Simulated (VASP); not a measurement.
## SrC2: single point with PBEsol

The system is SrC2.

```xyz
3
Lattice="-2.0250 2.0250 3.3723 2.0250 -2.0250 3.3723 2.0250 2.0250 -3.3723" Properties=species:S:1:pos:R:3 pbc="T T T"
Sr    0.0000    0.0000    0.0000
C     0.0000    0.0000    2.7423
C     0.0000    0.0000    4.0023
```

The cell isn't the ideal one: relaxed again under DFT PBEsol, scalar-relativistic, plane waves, PAW.

* Program: VASP 6.6.1
* Task: single point
* Functional: PBEsol
* Potentials or basis: VASP PAW PBE potentials, release 64 (Sr_sv, C)
* Cutoff: 520 eV
* k mesh: 10 × 10 × 10
* Occupations: gaussian, width 0.02 eV
* Spin: no spin polarisation

```
Pressure               : 0.4 GPa
Largest force          : 0.135 eV/Å
Band gap on the k mesh : 1.41 eV, indirect (least direct gap 2.26 eV)
```

Forces on the atoms (eV/Å):
```
Sr   0.000  0.000  0.000
C    0.000  0.000 -0.135
C    0.000  0.000  0.135
```

Stress tensor (GPa, compression positive):
```
0.19 0.00 0.00
0.00 0.19 0.00
0.00 0.00 0.74
```

Levels at points of the mesh, in eV from the valence-band top:
```tsv
k point	band 7	band 8	band 9	band 10	band 11	band 12
(0.00, 0.00, 0.00)	-2.28	-0.88	-0.88	3.38	3.38	4.49
(0.50, 0.00, 0.00)	-2.25	-1.75	-0.36	4.77	5.85	6.49
(0.50, 0.50, 0.00)	-1.95	-1.20	-0.85	1.41	5.95	7.50
(0.50, 0.50, 0.50)	-1.26	-1.26	-0.03	3.22	6.07	6.85
```

Wall time 93 s on 1 thread of Intel(R) Xeon(R) Platinum 8559C (Emerald Rapids), on a shared host, peak memory 0.26 GiB.

Caveat: the PAW data sets were made with another functional, which shifts forces and pressure a little. A k mesh can miss the band edges.
